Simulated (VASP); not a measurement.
Write the native input for VASP 6.6.1 that does the following.

| Property | Result |
| --- | --- |
| Task | relaxation of the atoms |
| Functional | PBEsol |
| Potentials or basis | VASP PAW PBE potentials, release 64 (Al, Zn) |
| Cutoff | 520 eV |
| k mesh | 9 × 6 × 4 |
| Occupations | methfessel-paxton, width 0.2 eV |
| Spin | no spin polarisation |
| Further INCAR settings | ALGO = Normal; EDIFF = 1e-06; IBRION = 2; EDIFFG = -0.01; NSW = 60 |

The structure of Al2Zn lies in POSCAR:

```
Al2Zn
1.0
    2.8013130600      0.0000000000      0.0000000000
    0.0000000000      4.8520165500      0.0000000000
    0.0000000000      0.0000000000      6.8219363100
Al Zn
4 2
Direct
    0.9409352900      0.2654019900      0.2960648000
    0.4789639700      0.8889722700      0.3412863700
    0.6358888000      0.1412491500      0.6733512700
    0.0533923600      0.6654640600      0.6616169000
    0.9684399400      0.0517733800      0.9793057400
    0.4223796400      0.4871391500      0.0483749300
```

The cell comes from a database or a generator and needn't be the stable form of this composition.

The cell isn't the ideal one: all atoms moved at random, sigma 0.25 Å a component.

One way to write it, as run:

INCAR

```
PREC = Accurate ; ENCUT = 520
EDIFF = 1E-6 ; ISMEAR = 1
SIGMA = 0.2 ; LREAL = False
LASPH = True ; NELM = 60
ALGO = Normal ; ISIF = 2
LWAVE = False ; LCHARG = False
GGA = PS ; IBRION = 2
NSW = 60 ; EDIFFG = -0.01
```

KPOINTS

```
Automatic mesh
0
Gamma
  9 6 4
```

Potentials or basis: VASP PAW PBE potentials, release 64 (Al, Zn).

Command:

```bash
$ cat potpaw_PBE.64/Al/POTCAR potpaw_PBE.64/Zn/POTCAR > POTCAR
$ mpirun -np 1 vasp_std > vasp.out
```

Results of the run:

```json
{
  "Energy gained by relaxing": "336.7 meV/atom",
  "Ionic steps": "18",
  "Pressure after relaxing": "1.0 GPa",
  "Largest force after relaxing": "0.009 eV/Å"
}
```

Caveat: the PAW data sets were made with another functional, which shifts forces and pressure a little.

Run time: 14 min on 1 thread of Intel(R) Xeon(R) Platinum 8488C (Sapphire Rapids) (shared host), peak memory 0.35 GiB.
